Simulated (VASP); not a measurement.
**LaMgO3 under changes of volume**

One of the cells (12.532 Å³/atom); the others are scaled copies at fixed shape and fractional positions:

```
CELL_PARAMETERS angstrom
3.97192 0.00000 0.00000
0.00000 3.97192 0.00000
0.00000 0.00000 3.97192
ATOMIC_POSITIONS crystal
La 0.00000 0.00000 0.00000
Mg 0.50000 0.50000 0.50000
O 0.00000 0.50000 0.50000
O 0.50000 0.00000 0.50000
O 0.50000 0.50000 0.00000
```

The cell comes from a database or a generator and needn't be the stable form of this composition.

- Program: VASP 6.6.1
- Functional: PBEsol
- Potentials or basis: VASP PAW PBE potentials, release 64 (La, Mg, O)
- Cutoff: 520 eV
- k mesh: 7 × 7 × 7
- Occupations: fermi-dirac, width 0.05 eV
- Spin: no spin polarisation

```csv
volume (Å³/atom),energy over the lowest point (meV/atom),pressure (GPa)
11.549,?,?
11.795,0.00,-0.4
12.041,2.72,-3.3
12.532,20.49,-8.3
12.778,34.71,-10.4
13.024,52.01,-12.3
```

Question: What does the run at 11.549 Å³/atom give?

Answer: Energy over the lowest point 2.08 meV/atom; pressure 2.9 GPa.

Worked out: A Birch-Murnaghan fit of order 3 (a polynomial in V^(-2/3)) to the other rows has its minimum at 11.77 Å³/atom, just outside them, with B0 = V·E''(V) = 150 GPa and B' = 4.3. It gives 2.05 meV/atom at 11.549 Å³/atom, against the run's 2.08, and -dE/dV = 3.0 GPa, against 2.9.

Energies are extrapolated to zero smearing.

Caveats: the PAW data sets were made with another functional, which shifts forces and pressure a little; an odd number of electrons without spin polarisation forces a metal; a magnetic or distorted state may lie lower.

Run times: 6 timed runs behind this (PBEsol equation of state; inputs of 5 atoms) took 22 to 25 s of wall time each (median 24 s), on 2 MPI ranks of AMD EPYC 7R13 (Zen 3). Launch command: `mpirun -np 2 vasp_std > vasp.out`. The hosts were shared with other jobs.
